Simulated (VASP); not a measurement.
# TiOs (R3m) in VASP: a series of runs, part 2 of 2

VASP 6.6.1. The steps go on from the part before.

## (4) Single point, PBEsol

INCAR reads:

```
SYSTEM = TiOs
ALGO = Normal ; EDIFF = 1E-6
ENCUT = 600 ; GGA = PS
GGA_COMPAT = .FALSE. ; ISIF = 2
ISMEAR = 0 ; LASPH = .TRUE.
LCHARG = .FALSE. ; LREAL = .FALSE.
LWAVE = .FALSE. ; NBANDS = 17
NELM = 120 ; PREC = Accurate
SIGMA = 0.15
```

KPOINTS reads:

```
k-points
0
G
  6 6 6
  0 0 0
```

POSCAR reads:

```
TiOs
1.0
    3.0800000000      0.0000000000      0.0000000000
    0.0000000000      3.0800000000      0.0000000000
    0.0000000000      0.0000000000      3.0800000000
Ti Os
1 1
Direct
    0.4414214418      0.4414214418      0.4414214418
    0.0000000000      0.0000000000      0.0000000000
```

Potentials or basis: VASP PAW PBE potentials, release 64 (Ti_sv, Os).

Command:

```
$ cat potpaw_PBE.64/Ti_sv/POTCAR potpaw_PBE.64/Os/POTCAR > POTCAR
$ mpirun -np 1 vasp_std > vasp.out
```

OUTCAR:

```text
SYSTEM = TiOs
   EDIFF = 1E-6
   ENCUT = 600
   GGA = PS
   ISIF = 2
   ISMEAR = 0
   LASPH = .TRUE.
   LREAL = .FALSE.
   NELM = 120
   PREC = Accurate

 ion  position               nearest neighbor table
   1  0.441  0.441  0.441-   2 2.35   2 2.58   2 2.58   2 2.58   2 2.79   2 2.79   2 2.79   2 2.98

   2  0.000  0.000  0.000-   1 2.35   1 2.58   1 2.58   1 2.58   1 2.79   1 2.79   1 2.79   1 2.98

  LATTYP: Found a simple cubic cell.
 ALAT       =     3.0800000000

  Lattice vectors:

 A1 = (   3.0800000000,   0.0000000000,   0.0000000000)
 A2 = (   0.0000000000,   3.0800000000,   0.0000000000)
 A3 = (   0.0000000000,   0.0000000000,   3.0800000000)

Analysis of symmetry for initial positions (statically):
=====================================================================
 Subroutine PRICEL returns:
 Original cell was already a primitive cell.

 Routine SETGRP: Setting up the symmetry group for a
 simple cubic supercell.

 Subroutine GETGRP returns: Found  6 space group operations
 (whereof  6 operations were pure point group operations)
 out of a pool of 48 trial point group operations.

The static configuration has the point symmetry C_3v.

Analysis of symmetry for dynamics (positions and initial velocities):
=====================================================================
 Subroutine PRICEL returns:
 Original cell was already a primitive cell.

 Routine SETGRP: Setting up the symmetry group for a
 simple cubic supercell.

 Subroutine GETGRP returns: Found  6 space group operations
 (whereof  6 operations were pure point group operations)
 out of a pool of 48 trial point group operations.

The dynamic configuration has the point symmetry C_3v.

 Subroutine INISYM returns: Found  6 space group operations
 (whereof  6 operations are pure point group operations),
 and found     1 'primitive' translations

[... 111 lines left out ...]
   IALGO  =     38    algorithm
   IMIX   =      4    mixing-type and parameters
     AMIX     =   0.40;   BMIX     =  1.00
     AMIX_MAG =   1.60;   BMIX_MAG =  1.00
  volume/ion in A,a.u.               =      14.61        98.59
  Fermi-wavevector in a.u.,A,eV,Ry     =   1.442782  2.726463 28.322167  2.081621
  Thomas-Fermi vector in A             =   2.561264
   LORBIT       =      0    0 simple, 1 ext, 2 COOP (PROOUT), +10 PAW based schemes
   GGA     = PS    functional components
   LHFCALC =     F    Hartree Fock is set to
   AEXX    =    0.0000 exact exchange contribution
   IVDW    =     0    specifies the selected vdW correction
   LEPSILON=     F    determine dielectric tensor
   LRPA    =     F    only Hartree local field effects (RPA)
 non-spin polarized calculation
 Gauss-broadening in eV      SIGMA  =   0.15
  energy-cutoff  :      600.00
  volume of cell :       29.22
 maximum number of plane-waves:       992
 NGX is ok and might be reduce to    28
   NGX = 13   NGY = 13   NGZ = 13

 number of electron      20.0000000 magnetization

 Free energy of the ion-electron system (eV)
  ---------------------------------------------------
  ext. energy  EPLUGINS =         0.00000000
  ---------------------------------------------------
  free energy    TOTEN  =       -21.61872219 eV

  energy without entropy =      -21.61335545  energy(sigma->0) =      -21.61603882

 E-fermi :   9.4820     XC(G=0): -13.1869

 val. band max:        9.4357813624   @ k =   0.3333   0.0000   0.0000
 cond. band min:       9.5095057244   @ k =   0.5000   0.0000   0.0000
 fundamental gap:      0.0737243620
 Fermi energy:         9.4819770437

 k-point     1 :       0.0000    0.0000    0.0000
  band No.  band energies     occupation
      1     -47.3824      2.00000
      2     -23.6620      2.00000
      3     -23.6378      2.00000
      4     -23.6378      2.00000
      5       0.7584      2.00000
      6       3.9386      2.00000
[... 457 lines left out ...]
      4     -23.6767      2.00000
      5       4.4665      2.00000
      6       4.6758      2.00000
[... 9 lines left out ...]
     16      14.6576      0.00000
     17      18.6319      0.00000

 [... further k-points ...]

------------------------ aborting loop because EDIFF is reached ----------------------------------------

  FORCE on cell =-STRESS in cart. coord.  units (eV):
  Direction    XX          YY          ZZ          XY          YZ          ZX
  --------------------------------------------------------------------------------------
  -------------------------------------------------------------------------------------
  Total        0.7547412      0.7547412      0.7547412      0.6352212      0.6352212      0.6352212
  in kB       41.3862912     41.3862912     41.3862912     34.8324036     34.8324036     34.8324036
  external PRESSURE =      41.3862912 kB  Pullay stress =       0.0000000 kB

 VOLUME and BASIS-vectors are now :
 -----------------------------------------------------------------------------
  energy-cutoff  :      600.00
  volume of cell :       29.22
      direct lattice vectors                 reciprocal lattice vectors
     3.080000000  0.000000000  0.000000000     0.324675325  0.000000000  0.000000000
     0.000000000  3.080000000  0.000000000     0.000000000  0.324675325  0.000000000
     0.000000000  0.000000000  3.080000000     0.000000000  0.000000000  0.324675325

 POSITION                                       TOTAL-FORCE (eV/Angst)
 -----------------------------------------------------------------------------------
      1.35958      1.35958      1.35958         1.593397      1.593397      1.593397
      0.00000      0.00000      0.00000        -1.593397     -1.593397     -1.593397
 -----------------------------------------------------------------------------------
    total drift:                               -0.000042     -0.000042     -0.000042

  FREE ENERGIE OF THE ION-ELECTRON SYSTEM (eV)
  ---------------------------------------------------
  free  energy   TOTEN  =       -21.6187221922 eV

  energy  without entropy=      -21.6133554485  energy(sigma->0) =      -21.61603882
```

OSZICAR:

```text
N       E                     dE             d eps       ncg     rms          rms(c)
DAV:   1     0.201304473659E+03    0.20130E+03   -0.11402E+04  1112   0.151E+03
DAV:   2    -0.511196015259E+01   -0.20642E+03   -0.19778E+03  1132   0.417E+02
DAV:   3    -0.228003035556E+02   -0.17688E+02   -0.17344E+02  1700   0.112E+02
DAV:   4    -0.236079177366E+02   -0.80761E+00   -0.80423E+00  1385   0.193E+01
DAV:   5    -0.236302536994E+02   -0.22336E-01   -0.22332E-01  1388   0.294E+00    0.168E+01
DAV:   6    -0.222260225733E+02    0.14042E+01   -0.79830E+00  1180   0.309E+01    0.101E+01
DAV:   7    -0.218137021846E+02    0.41232E+00   -0.44315E+00  1588   0.170E+01    0.448E+00
DAV:   8    -0.216181759359E+02    0.19553E+00   -0.97905E-01  1185   0.997E+00    0.132E+00
DAV:   9    -0.216177583471E+02    0.41759E-03   -0.79563E-02  1239   0.346E+00    0.379E-01
DAV:  10    -0.216185529363E+02   -0.79459E-03   -0.45562E-03  1592   0.619E-01    0.190E-01
DAV:  11    -0.216187595058E+02   -0.20657E-03   -0.84289E-04  1198   0.249E-01    0.501E-02
DAV:  12    -0.216187208780E+02    0.38628E-04   -0.99607E-05  1304   0.105E-01    0.274E-02
DAV:  13    -0.216187225517E+02   -0.16737E-05   -0.30478E-05  1147   0.502E-02    0.103E-02
DAV:  14    -0.216187221922E+02    0.35944E-06   -0.52663E-06  1165   0.262E-02
   1 F= -.21618722E+02 E0= -.21616039E+02  d E =-.536674E-02
```

stdout:

```text
POSCAR found type information on POSCAR TiOs
 POSCAR found :  2 types and       2 ions
 scaLAPACK will be used
 -----------------------------------------------------------------------------
|                                                                             |
|                                                                             |
|     You enforced a specific xc type in the INCAR file but a different       |
|     I HOPE YOU KNOW WHAT YOU ARE DOING!                                     |
|                                                                             |
 -----------------------------------------------------------------------------

 LDA part: xc-table for (Slater+PW92), standard interpolation
 POSCAR, INCAR and KPOINTS ok, starting setup
 FFT: planning ... GRIDC
 FFT: planning ... GRID_SOFT
 FFT: planning ... GRID
 WAVECAR not read
 entering main loop
```

Wall time 52 s (1 thread of Intel Xeon 8259CL, shared host); peak memory 0.14 GiB.

What came out:

| Quantity | Value |
| --- | --- |
| Free energy | -21.6187 eV |
| Pressure | 4.1 GPa |
| Largest force | 2.760 eV/Å |
| Band gap on the k mesh | zero (bands 10 and 11 overlap by 0.73 eV) |

Forces in eV/Å, atoms in the order of the input:
```
Ti   1.593  1.593  1.593
Os  -1.593 -1.593 -1.593
```

Stress tensor (GPa, compression positive):
```
4.14 3.48 3.48
3.48 4.14 3.48
3.48 3.48 4.14
```

Caveat: the cell differs from its parent crystal (all Ti atoms moved +0.312 Å, as atom 1 towards its neighbour atom 2 (Os) at 2.667 Å); the cell stands under pressure; the PAW data sets were made with another functional, which shifts forces and pressure a little; spin-orbit coupling is left out, which moves the levels of the heavy elements.

## (5) Single point, PBEsol

INCAR reads:

```
ALGO     = Normal         # electronic algorithm
EDIFF    = 1E-6           # SCF threshold, eV
ENCUT    = 600            # plane-wave cutoff, eV
GGA      = PS             # functional
GGA_COMPAT= False        
ISIF     = 2              # what is computed and relaxed
ISMEAR   = 0              # smearing method
LASPH    = True           # aspherical terms in the spheres
LCHARG   = True           # write CHGCAR
LELF     = True           # ELF
LREAL    = False          # projectors in reciprocal space
LVHAR    = True         
LWAVE    = False          # write WAVECAR
NBANDS   = 17             # bands
NELM     = 120            # most SCF steps
PREC     = Accurate       # precision mode
SIGMA    = 0.15           # smearing width, eV
```

KPOINTS reads:

```
k-points
0
Gamma
  6 6 6
```

Changes to POSCAR since step 4:

```diff
@@ -8,3 +8,3 @@
 Direct
-    0.4414214418      0.4414214418      0.4414214418
+    0.4648528651      0.4648528651      0.4648528651
     0.0000000000      0.0000000000      0.0000000000
```

Potentials or basis: VASP PAW PBE potentials, release 64 (Ti_sv, Os).

Command:

```
$ cat potpaw_PBE.64/Ti_sv/POTCAR potpaw_PBE.64/Os/POTCAR > POTCAR
$ mpirun -np 1 vasp_std > vasp.out
```

OUTCAR:

```text
EDIFF = 1E-6
   ENCUT = 600
   GGA = PS
   ISIF = 2
   ISMEAR = 0
   LASPH = True
   LREAL = False
   NELM = 120
   PREC = Accurate

 ion  position               nearest neighbor table
   1  0.465  0.465  0.465-   2 2.48   2 2.61   2 2.61   2 2.61   2 2.74   2 2.74   2 2.74   2 2.85

   2  0.000  0.000  0.000-   1 2.48   1 2.61   1 2.61   1 2.61   1 2.74   1 2.74   1 2.74   1 2.85

  LATTYP: Found a simple cubic cell.
 ALAT       =     3.0800000000

  Lattice vectors:

 A1 = (   3.0800000000,   0.0000000000,   0.0000000000)
 A2 = (   0.0000000000,   3.0800000000,   0.0000000000)
 A3 = (   0.0000000000,   0.0000000000,   3.0800000000)

Analysis of symmetry for initial positions (statically):
=====================================================================
 Subroutine PRICEL returns:
 Original cell was already a primitive cell.

 Routine SETGRP: Setting up the symmetry group for a
 simple cubic supercell.

 Subroutine GETGRP returns: Found  6 space group operations
 (whereof  6 operations were pure point group operations)
 out of a pool of 48 trial point group operations.

The static configuration has the point symmetry C_3v.

Analysis of symmetry for dynamics (positions and initial velocities):
=====================================================================
 Subroutine PRICEL returns:
 Original cell was already a primitive cell.

 Routine SETGRP: Setting up the symmetry group for a
 simple cubic supercell.

 Subroutine GETGRP returns: Found  6 space group operations
 (whereof  6 operations were pure point group operations)
 out of a pool of 48 trial point group operations.

The dynamic configuration has the point symmetry C_3v.

 Subroutine INISYM returns: Found  6 space group operations
 (whereof  6 operations are pure point group operations),
 and found     1 'primitive' translations

----------------------------------------------------------------------------------------

                                     Primitive cell

[... 110 lines left out ...]
     AMIX_MAG =   1.60;   BMIX_MAG =  1.00
  volume/ion in A,a.u.               =      14.61        98.59
  Fermi-wavevector in a.u.,A,eV,Ry     =   1.442782  2.726463 28.322167  2.081621
  Thomas-Fermi vector in A             =   2.561264
   LORBIT       =      0    0 simple, 1 ext, 2 COOP (PROOUT), +10 PAW based schemes
   GGA     = PS    functional components
   LHFCALC =     F    Hartree Fock is set to
   AEXX    =    0.0000 exact exchange contribution
   IVDW    =     0    specifies the selected vdW correction
   LEPSILON=     F    determine dielectric tensor
   LRPA    =     F    only Hartree local field effects (RPA)
 non-spin polarized calculation
 Gauss-broadening in eV      SIGMA  =   0.15
  energy-cutoff  :      600.00
  volume of cell :       29.22
 maximum number of plane-waves:       992
 NGX is ok and might be reduce to    28
   NGX = 13   NGY = 13   NGZ = 13

 number of electron      19.9999997 magnetization

 Free energy of the ion-electron system (eV)
  ---------------------------------------------------
  ext. energy  EPLUGINS =         0.00000000
  ---------------------------------------------------
  free energy    TOTEN  =       -21.87869601 eV

  energy without entropy =      -21.87427435  energy(sigma->0) =      -21.87648518

 E-fermi :   9.3613     XC(G=0): -13.2124

 val. band max:        9.2738432520   @ k =   0.3333   0.0000   0.0000
 cond. band min:       9.7070512654   @ k =   0.5000   0.1667   0.0000
 fundamental gap:      0.4332080134
 Fermi energy:         9.3613485005

 k-point     1 :       0.0000    0.0000    0.0000
  band No.  band energies     occupation
      1     -47.4456      2.00000
      2     -23.7006      2.00000
      3     -23.6928      2.00000
      4     -23.6928      2.00000
      5       0.7278      2.00000
      6       3.9565      2.00000
[... 457 lines left out ...]
      4     -23.7261      2.00000
      5       4.5090      2.00000
      6       4.6482      2.00000
[... 9 lines left out ...]
     16      14.5825      0.00000
     17      18.6830      0.00000

 [... further k-points ...]

------------------------ aborting loop because EDIFF is reached ----------------------------------------

  FORCE on cell =-STRESS in cart. coord.  units (eV):
  Direction    XX          YY          ZZ          XY          YZ          ZX
  --------------------------------------------------------------------------------------
  -------------------------------------------------------------------------------------
  Total       -0.3117443     -0.3117443     -0.3117443      0.1906140      0.1906140      0.1906140
  in kB      -17.0945208    -17.0945208    -17.0945208     10.4523334     10.4523334     10.4523334
  external PRESSURE =     -17.0945208 kB  Pullay stress =       0.0000000 kB

 VOLUME and BASIS-vectors are now :
 -----------------------------------------------------------------------------
  energy-cutoff  :      600.00
  volume of cell :       29.22
      direct lattice vectors                 reciprocal lattice vectors
     3.080000000  0.000000000  0.000000000     0.324675325  0.000000000  0.000000000
     0.000000000  3.080000000  0.000000000     0.000000000  0.324675325  0.000000000
     0.000000000  0.000000000  3.080000000     0.000000000  0.000000000  0.324675325

 POSITION                                       TOTAL-FORCE (eV/Angst)
 -----------------------------------------------------------------------------------
      1.43175      1.43175      1.43175         0.829013      0.829013      0.829013
      0.00000      0.00000      0.00000        -0.829013     -0.829013     -0.829013
 -----------------------------------------------------------------------------------
    total drift:                               -0.000037     -0.000037     -0.000037

  FREE ENERGIE OF THE ION-ELECTRON SYSTEM (eV)
  ---------------------------------------------------
  free  energy   TOTEN  =       -21.8786960060 eV

  energy  without entropy=      -21.8742743537  energy(sigma->0) =      -21.87648518
```

stdout:

```text
POSCAR found type information on POSCAR TiOs
 POSCAR found :  2 types and       2 ions
 scaLAPACK will be used
 -----------------------------------------------------------------------------
|                                                                             |
|                                                                             |
|     You enforced a specific xc type in the INCAR file but a different       |
|     I HOPE YOU KNOW WHAT YOU ARE DOING!                                     |
|                                                                             |
 -----------------------------------------------------------------------------

 LDA part: xc-table for (Slater+PW92), standard interpolation
 POSCAR, INCAR and KPOINTS ok, starting setup
 FFT: planning ... GRIDC
 FFT: planning ... GRID_SOFT
 FFT: planning ... GRID
 WAVECAR not read
 entering main loop
```

Run time: 64 s. Hardware: 1 thread of Intel Xeon 8259CL, shared host; peak memory 0.14 GiB.

What came out:

```
Free energy            : -21.8787 eV
Pressure               : -1.7 GPa
Largest force          : 1.436 eV/Å
Band gap on the k mesh : zero (bands 10 and 11 overlap by 1.20 eV)
```

Forces on the atoms (eV/Å):
```
Ti   0.829  0.829  0.829
Os  -0.829 -0.829 -0.829
```

Caveat: the cell differs from its parent crystal (all Ti atoms moved +0.188 Å, as atom 1 towards its neighbour atom 2 (Os) at 2.667 Å); the PAW data sets were made with another functional, which shifts forces and pressure a little; spin-orbit coupling is left out, which moves the levels of the heavy elements.

## (6) The runs side by side

```csv
cell,gap on the mesh (eV),pressure (GPa),largest force (eV/Å)
"as given, atomic positions A",none,-3.4,0.88
"as given, atomic positions B",none,13.5,4.61
"as given, atomic positions C",none,4.1,2.76
"as given, atomic positions D",none,-1.7,1.44
```

Alike in all rows: task single point; level PBEsol; potentials or basis VASP PAW PBE potentials, release 64 (Ti_sv, Os); no spin polarisation; k mesh 6 × 6 × 6; cutoff (eV) 600; smearing gaussian 0.15 eV.

Caveats: the PAW data sets were made with another functional, which shifts forces and pressure a little; spin-orbit coupling is left out, which moves the levels of the heavy elements; the cell stands under pressure (at least some runs); the cell stands under tension (at least some runs).

Total energies depend on the potentials used, so only differences within one code and one set of settings carry meaning.

The gap in the log of VASP goes by the Fermi energy; the results here count the filled bands.